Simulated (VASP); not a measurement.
Crystal: K2CuBr2F2.

```
Br Cu K F
1.0
     5.02931    0.00000    0.00000
     0.00000    5.02931    0.00000
     0.00000    0.00000    6.63486
Br Cu K F
2 1 2 2
Cartesian
  2.5147 0.0000 0.0000
  0.0000 2.5147 0.0000
  0.0000 0.0000 0.0000
  2.5147 0.0000 3.3174
  0.0000 2.5147 3.3174
  2.5147 2.5147 3.3174
  0.0000 0.0000 3.3174
```

The cell comes from a database or a generator and needn't be the stable form of this composition.

| Quantity | Value |
| --- | --- |
| Program | VASP 6.6.1 |
| Task | single point |
| Functional | PBE |
| Potentials or basis | VASP PAW PBE potentials, release 64 (Br, Cu, K_sv, F) |
| Cutoff | 520 eV |
| k mesh | 5 × 5 × 4 |
| Occupations | fermi-dirac, width 0.05 eV |
| Spin | no spin polarisation |

On this cell: pressure 1.0 GPa; largest force under 0.003 eV/Å; band gap on the k mesh none (metal or under the smearing width).

The same run follows on a disturbed copy (atoms moved at random, drawn with an rms of 0.05 Å):

```xyz
7
Lattice="5.0293 0.0000 0.0000 0.0000 5.0293 0.0000 0.0000 0.0000 6.6349" Properties=species:S:1:pos:R:3 pbc="T T T"
Br    2.5211    0.0668   -0.0448
Br   -0.0213    2.5791    0.0257
Cu    0.0119    0.0061    0.0313
K     2.4789    0.0343    3.3283
K    -0.0400    2.5506    3.3067
F     2.4761    2.5502    3.3490
F    -0.0041   -0.0151    3.2552
```

What changes?

The energy (extrapolated to zero smearing) moves by +1.6 meV/atom; pressure 1.1 GPa; largest force 0.268 eV/Å; band gap on the k mesh none (metal or under the smearing width).

Forces on the atoms (eV/Å):
```
Br  -0.006  0.030  0.082
Br   0.007 -0.188 -0.056
Cu  -0.002  0.147  0.079
K    0.116  0.001 -0.071
K    0.005 -0.192  0.057
F    0.002 -0.017  0.002
F   -0.122  0.219 -0.094
```

Stress tensor (GPa, compression positive):
```
0.76 0.01 0.01
0.01 0.93 0.00
0.01 0.00 1.50
```

Caveats: an odd number of electrons without spin polarisation forces a metal; a magnetic or distorted state may lie lower; the run has no spin polarisation; semilocal functionals often make such compounds metallic where correlation or magnetic order opens a gap, which also shifts bond lengths.

Of two timed runs behind this (PBE single point; inputs of 7 atoms), the shorter needed 4.2 min of wall time and the longer 10 min, on one MPI rank of AMD EPYC 7R43 (Zen 3). Launch command: `mpirun -np 1 vasp_std > vasp.out`. The hosts were shared with other jobs, which can slow a run.
